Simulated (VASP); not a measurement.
# LaSi2Rh3 (P6/mmm) in VASP: a series of runs

Runs on LaSi2Rh3. Level: PBEsol+D4. Tasks: single point.

Everything below comes from runs of VASP 6.6.1. Logs are shortened: lines on timing, memory, paths and dates and some standing lists are left out, and cuts for length are marked.

### Step 1. The cell of the first run

Symmetry: P6/mmm, No. 191, hexagonal system. Conventional cell: a = 5.620 Å, b = 5.620 Å, c = 3.645 Å, α = 90.00°, β = 90.00°, γ = 120.00°. Within 4.3 Å of La (site symmetry 6/mmm) lie 6 Si at 3.24 Å and 12 Rh at 3.35 Å and 2 La at 3.65 Å. Si (site symmetry -6m2) has 6 Rh at 2.44 Å within 3.2 Å. Rh (site symmetry mmm) has 4 Si at 2.44 Å and 4 Rh at 2.81 Å within 3.2 Å.

### Step 2. Single point, PBEsol+D4

Input file INCAR:

```
PREC     = Accurate       # precision mode
ENCUT    = 520            # plane-wave cutoff, eV
EDIFF    = 1E-6           # SCF threshold, eV
ISMEAR   = 1              # smearing method
SIGMA    = 0.2            # smearing width, eV
LREAL    = False          # projectors in reciprocal space
LASPH    = True           # aspherical terms in the spheres
NELM     = 100            # most SCF steps
ALGO     = Normal         # electronic algorithm
ISIF     = 2              # what is computed and relaxed
LWAVE    = False          # write WAVECAR
LCHARG   = False          # write CHGCAR
GGA      = PS             # functional
IVDW     = 13             # dispersion correction
NBANDS   = 41             # bands
```

Input file KPOINTS:

```
regular mesh
0
Gamma
  4 4 5
```

Input file POSCAR:

```
LaSi2Rh3
1.0
    5.6201080000      0.0000000000      0.0000000000
   -2.8100540000      4.8671563000      0.0000000000
    0.0000000000      0.0000000000      3.6453040000
La Si Rh
1 2 3
Direct
    0.0000000000      0.0000000000      0.0000000000
    0.6666666667      0.3333333333      0.0000000000
    0.3333333333      0.6666666667      0.0000000000
    0.5000000000      0.0000000000      0.5000000000
    0.0000000000      0.5000000000      0.5000000000
    0.5000000000      0.5000000000      0.5000000000
```

Potentials or basis: VASP PAW PBE potentials, release 64 (La, Si, Rh_pv).

On the command line:

```bash
$ cat potpaw_PBE.64/La/POTCAR potpaw_PBE.64/Si/POTCAR potpaw_PBE.64/Rh_pv/POTCAR > POTCAR
$ mpirun -np 1 vasp_std > vasp.out
```

OUTCAR:

```text
PREC = Accurate
   ENCUT = 520
   EDIFF = 1E-6
   ISMEAR = 1
   LREAL = False
   LASPH = True
   NELM = 100
   ISIF = 2
   GGA = PS
   IVDW = 13

 ion  position               nearest neighbor table
   1  0.000  0.000  0.000-   2 3.24   3 3.24   3 3.24   2 3.24   2 3.24   3 3.24   5 3.35   6 3.35
                             5 3.35   5 3.35   5 3.35   6 3.35   6 3.35   6 3.35   4 3.35   4 3.35
   2  0.667  0.333  0.000-   4 2.44   4 2.44   5 2.44   5 2.44   6 2.44   6 2.44   1 3.24   1 3.24
                             1 3.24
   3  0.333  0.667  0.000-   4 2.44   4 2.44   5 2.44   5 2.44   6 2.44   6 2.44   1 3.24   1 3.24
                             1 3.24
   4  0.500  0.000  0.500-   2 2.44   3 2.44   2 2.44   3 2.44   5 2.81   6 2.81   6 2.81   5 2.81
                             1 3.35   1 3.35   1 3.35   1 3.35
   5  0.000  0.500  0.500-   2 2.44   3 2.44   2 2.44   3 2.44   4 2.81   4 2.81   6 2.81   6 2.81
                             1 3.35   1 3.35   1 3.35   1 3.35
   6  0.500  0.500  0.500-   2 2.44   3 2.44   2 2.44   3 2.44   4 2.81   4 2.81   5 2.81   5 2.81
                             1 3.35   1 3.35   1 3.35   1 3.35

  LATTYP: Found a hexagonal cell.
 ALAT       =     5.6201080000
 C/A-ratio  =     0.6486181404

  Lattice vectors:

 A1 = (   5.6201080000,   0.0000000000,   0.0000000000)
 A2 = (  -2.8100540000,   4.8671563000,   0.0000000000)
 A3 = (   0.0000000000,   0.0000000000,   3.6453040000)

Analysis of symmetry for initial positions (statically):
=====================================================================
 Subroutine PRICEL returns:
 Original cell was already a primitive cell.

 Routine SETGRP: Setting up the symmetry group for a
 hexagonal supercell.

 Subroutine GETGRP returns: Found 24 space group operations
 (whereof 24 operations were pure point group operations)
 out of a pool of 24 trial point group operations.

The static configuration has the point symmetry D_6h.

Analysis of symmetry for dynamics (positions and initial velocities):
=====================================================================
 Subroutine PRICEL returns:
 Original cell was already a primitive cell.

 Routine SETGRP: Setting up the symmetry group for a
 hexagonal supercell.

 Subroutine GETGRP returns: Found 24 space group operations
 (whereof 24 operations were pure point group operations)
 out of a pool of 24 trial point group operations.

The dynamic configuration has the point symmetry D_6h.

 Subroutine INISYM returns: Found 24 space group operations
 (whereof 24 operations are pure point group operations),
 and found     1 'primitive' translations

----------------------------------------------------------------------------------------

                                     Primitive cell

  volume of cell :      99.7134

  direct lattice vectors                    reciprocal lattice vectors
     5.620108000  0.000000000  0.000000000     0.177932524  0.102729390  0.000000000
    -2.810054000  4.867156300  0.000000000     0.000000000  0.205458781  0.000000000
     0.000000000  0.000000000  3.645304000     0.000000000  0.000000000  0.274325543

  length of vectors
     5.620108000  5.620108000  3.645304000     0.205458781  0.205458781  0.274325543

  position of ions in fractional coordinates (direct lattice)
     0.000000000  0.000000000  0.000000000
     0.666666667  0.333333333  0.000000000
     0.333333333  0.666666667  0.000000000
     0.500000000  0.000000000  0.500000000
     0.000000000  0.500000000  0.500000000
     0.500000000  0.500000000  0.500000000

  ion indices of the primitive-cell ions
   primitive index   ion index
                 1           1
                 2           2
                 3           3
                 4           4
                 5           5
                 6           6

----------------------------------------------------------------------------------------

 KPOINTS: regular mesh

Automatic generation of k-mesh.
 Grid dimensions read from file:
 generate k-points for:    4    4    5

 Generating k-lattice:

  Cartesian coordinates                     Fractional coordinates (reciprocal lattice)
     0.044483131  0.025682348  0.000000000     0.250000000  0.000000000  0.000000000
     0.000000000  0.051364695  0.000000000     0.000000000  0.250000000  0.000000000
     0.000000000  0.000000000  0.054865109     0.000000000  0.000000000  0.200000000

  Length of vectors
     0.051364695  0.051364695  0.054865109

  Shift w.r.t. Gamma in fractional coordinates (k-lattice)
     0.000000000  0.000000000  0.000000000

 Subroutine IBZKPT returns following result:
 ===========================================

 Found     12 irreducible k-points:

 Following reciprocal coordinates:
            Coordinates               Weight
  0.000000  0.000000  0.000000      1.000000
  0.250000  0.000000  0.000000      6.000000
  0.500000  0.000000  0.000000      3.000000
  0.250000  0.250000  0.000000      6.000000
  0.000000  0.000000  0.200000      2.000000
  0.250000  0.000000  0.200000     12.000000
  0.500000  0.000000  0.200000      6.000000
  0.250000  0.250000  0.200000     12.000000
  0.000000  0.000000  0.400000      2.000000
  0.250000  0.000000  0.400000     12.000000
  0.500000  0.000000  0.400000      6.000000
  0.250000  0.250000  0.400000     12.000000
   k-points           NKPTS =     12   k-points in BZ     NKDIM =     12   number of bands    NBANDS=     41
   number of dos      NEDOS =    301   number of ions     NIONS =      6
   total plane-waves  NPLWV =  49392
   dimension x,y,z NGX =    42 NGY =   42 NGZ =   28
   dimension x,y,z NGXF=    84 NGYF=   84 NGZF=   56
   ions per type =               1   2   3
   NGX,Y,Z   is equivalent  to a cutoff of  12.42, 12.42, 12.77 a.u.
   NGXF,Y,Z  is equivalent  to a cutoff of  24.85, 24.85, 25.54 a.u.
 SYSTEM =  unknown system
   PREC   = accura    normal or accurate (medium, high low for compatibility)
   ISTART =      0    job   : 0-new  1-cont  2-samecut
   ICHARG =      2    charge: 1-file 2-atom 10-const
   ISPIN  =      1    spin polarized calculation?
   LNONCOLLINEAR =      F non collinear calculations
   LSORBIT =      F    spin-orbit coupling
   LASPH  =      T    aspherical Exc in radial PAW
   ENCUT  =  520.0 eV  38.22 Ry    6.18 a.u.  10.45 10.45  6.78*2*pi/ulx,y,z
   NELM   =    100;   NELMIN=  2; NELMDL= -5     # of ELM steps
   EDIFF  = 0.1E-05   stopping-criterion for ELM
   LREAL  =      F    real-space projection
   EDIFFG = 0.1E-04   stopping-criterion for IOM
   NSW    =      0    number of steps for IOM
   IBRION =     -1    ionic relax: 0-MD 1-quasi-New 2-CG
   NFREE  =      0    steps in history (QN), initial steepest desc. (CG)
   ISIF   =      2    stress and relaxation
   ISYM   =      2    0-nonsym 1-usesym 2-fastsym
   POTIM  = 0.5000    time-step for ionic-motion
   TEBEG  =    0.0;   TEEND  =   0.0 temperature during run
   PSTRESS=    0.0 pullay stress
   NELECT =      64.0000    total number of electrons
   NUPDOWN=      -1.0000    fix difference up-down
   EMIN   =  10.00;   EMAX   =-10.00  energy-range for DOS
   EFERMI =   0.00;   METHOD = LEGACY
   ISMEAR =     1;   SIGMA  =   0.20  broadening in eV -4-tet -1-fermi 0-gaus
   EFERMI_NEDOS =   21; number of points for ismear=-14 and -15
   IALGO  =     38    algorithm
   IMIX   =      4    mixing-type and parameters
     AMIX     =   0.40;   BMIX     =  1.00
     AMIX_MAG =   1.60;   BMIX_MAG =  1.00
  volume/ion in A,a.u.               =      16.62       112.15
  Fermi-wavevector in a.u.,A,eV,Ry     =   1.412159  2.668593 27.132642  1.994193
  Thomas-Fermi vector in A             =   2.533936
   LORBIT       =      0    0 simple, 1 ext, 2 COOP (PROOUT), +10 PAW based schemes
   GGA     = PS    functional components
   LHFCALC =     F    Hartree Fock is set to
   AEXX    =    0.0000 exact exchange contribution
   IVDW    =    13    specifies the selected vdW correction
   LEPSILON=     F    determine dielectric tensor
   LRPA    =     F    only Hartree local field effects (RPA)
 non-spin polarized calculation
 Methfessel and Paxton  Order N= 1 SIGMA  =   0.20
  energy-cutoff  :      520.00
  volume of cell :       99.71
 maximum number of plane-waves:      2725
 NGX is ok and might be reduce to    42
   NGX = 21   NGY = 21   NGZ = 13

 number of electron      64.0000012 magnetization

 Free energy of the ion-electron system (eV)
  ---------------------------------------------------
  ext. energy  EPLUGINS =         0.00000000
  ---------------------------------------------------
  free energy    TOTEN  =       -47.62829661 eV

  energy without entropy =      -47.63833884  energy(sigma->0) =      -47.63164402

 E-fermi :  10.6052     XC(G=0): -12.2365

 val. band max:       10.4759526638   @ k =   0.0000   0.0000   0.2000
 cond. band min:      10.8598040281   @ k =   0.5000   0.0000   0.2000
 fundamental gap:      0.3838513644
 Fermi energy:        10.6052022862

 k-point     1 :       0.0000    0.0000    0.0000
  band No.  band energies     occupation
      1     -36.1897      2.00000
      2     -35.9108      2.00000
      3     -35.9108      2.00000
      4     -35.8447      2.00000
      5     -35.8026      2.00000
      6     -35.8026      2.00000
[... 33 lines left out ...]
     40      13.0408     -0.00000
     41      13.1245     -0.00000

 k-point     2 :       0.2500    0.0000    0.0000
  band No.  band energies     occupation
      1     -36.1516      2.00000
      2     -35.9379      2.00000
      3     -35.9004      2.00000
      4     -35.8394      2.00000
      5     -35.8080      2.00000
      6     -35.8026      2.00000
[... 33 lines left out ...]
     40      13.0582     -0.00000
     41      13.1474     -0.00000

 k-point     3 :       0.5000    0.0000    0.0000
  band No.  band energies     occupation
      1     -36.0936      2.00000
      2     -35.9854      2.00000
      3     -35.8893      2.00000
      4     -35.8307      2.00000
      5     -35.8167      2.00000
      6     -35.8026      2.00000
[... 347 lines left out ...]
      2     -35.9839      2.00000
      3     -35.8885      2.00000
      4     -35.8461      2.00000
      5     -35.8309      2.00000
      6     -35.8158      2.00000
[... 33 lines left out ...]
     40      13.2119     -0.00000
     41      13.3331     -0.00000

 k-point    12 :       0.2500    0.2500    0.4000
  band No.  band energies     occupation
      1     -36.0885      2.00000
      2     -35.9905      2.00000
      3     -35.8851      2.00000
      4     -35.8461      2.00000
      5     -35.8309      2.00000
      6     -35.8158      2.00000
[... 33 lines left out ...]
     40      13.1824     -0.00000
     41      13.3139     -0.00000

------------------------ aborting loop because EDIFF is reached ----------------------------------------

  DFT-D4 for vdW energy calculation

  Edisp (eV):   -2.06791

  FORCE on cell =-STRESS in cart. coord.  units (eV):
  Direction    XX          YY          ZZ          XY          YZ          ZX
  --------------------------------------------------------------------------------------
  -------------------------------------------------------------------------------------
  Total      -4.80618    -4.80618    -2.77076     0.00000    -0.00000     0.00000
  in kB     -77.22490   -77.22490   -44.51999     0.00000    -0.00000     0.00000
  external pressure =      -66.32 kB  Pullay stress =        0.00 kB

 VOLUME and BASIS-vectors are now :
 -----------------------------------------------------------------------------
  energy-cutoff  :      520.00
  volume of cell :       99.71
      direct lattice vectors                 reciprocal lattice vectors
     5.620108000  0.000000000  0.000000000     0.177932524  0.102729390  0.000000000
    -2.810054000  4.867156300  0.000000000     0.000000000  0.205458781  0.000000000
     0.000000000  0.000000000  3.645304000     0.000000000  0.000000000  0.274325543

 POSITION                                       TOTAL-FORCE (eV/Angst)
 -----------------------------------------------------------------------------------
      0.00000      0.00000      0.00000        -0.000000     -0.000000      0.000000
      2.81005      1.62239      0.00000         0.000000     -0.000000      0.000000
     -0.00000      3.24477      0.00000         0.000000      0.000000      0.000000
      2.81005      0.00000      1.82265        -0.000000     -0.000000      0.000000
     -1.40503      2.43358      1.82265        -0.000000     -0.000000      0.000000
      1.40503      2.43358      1.82265        -0.000000     -0.000000      0.000000
 -----------------------------------------------------------------------------------
    total drift:                                0.000000     -0.000000     -0.000000

  FREE ENERGIE OF THE ION-ELECTRON SYSTEM (eV)
  ---------------------------------------------------
  free  energy   TOTEN  =       -49.6962076531 eV

  energy  without entropy=      -49.7062498804  energy(sigma->0) =      -49.69955506
```

Run time: 2 min. Hardware: 1 thread of AMD EPYC 7R13, shared host; peak memory 0.21 GiB.

What came out:

* Free energy: -49.6962 eV
* Pressure: -6.6 GPa
* Band gap on the k mesh: zero (band 32 reaches 11.33 eV, above the bottom of band 33 at 10.03 eV)
* Dispersion energy per atom: -0.345 eV

Caveat: the PAW data sets were made with another functional, which shifts forces and pressure a little; spin-orbit coupling is left out, which moves the levels of the heavy elements; pairwise dispersion overbinds metals, which lowers pressure and volume.

(Part 1 of 2 ends here.)
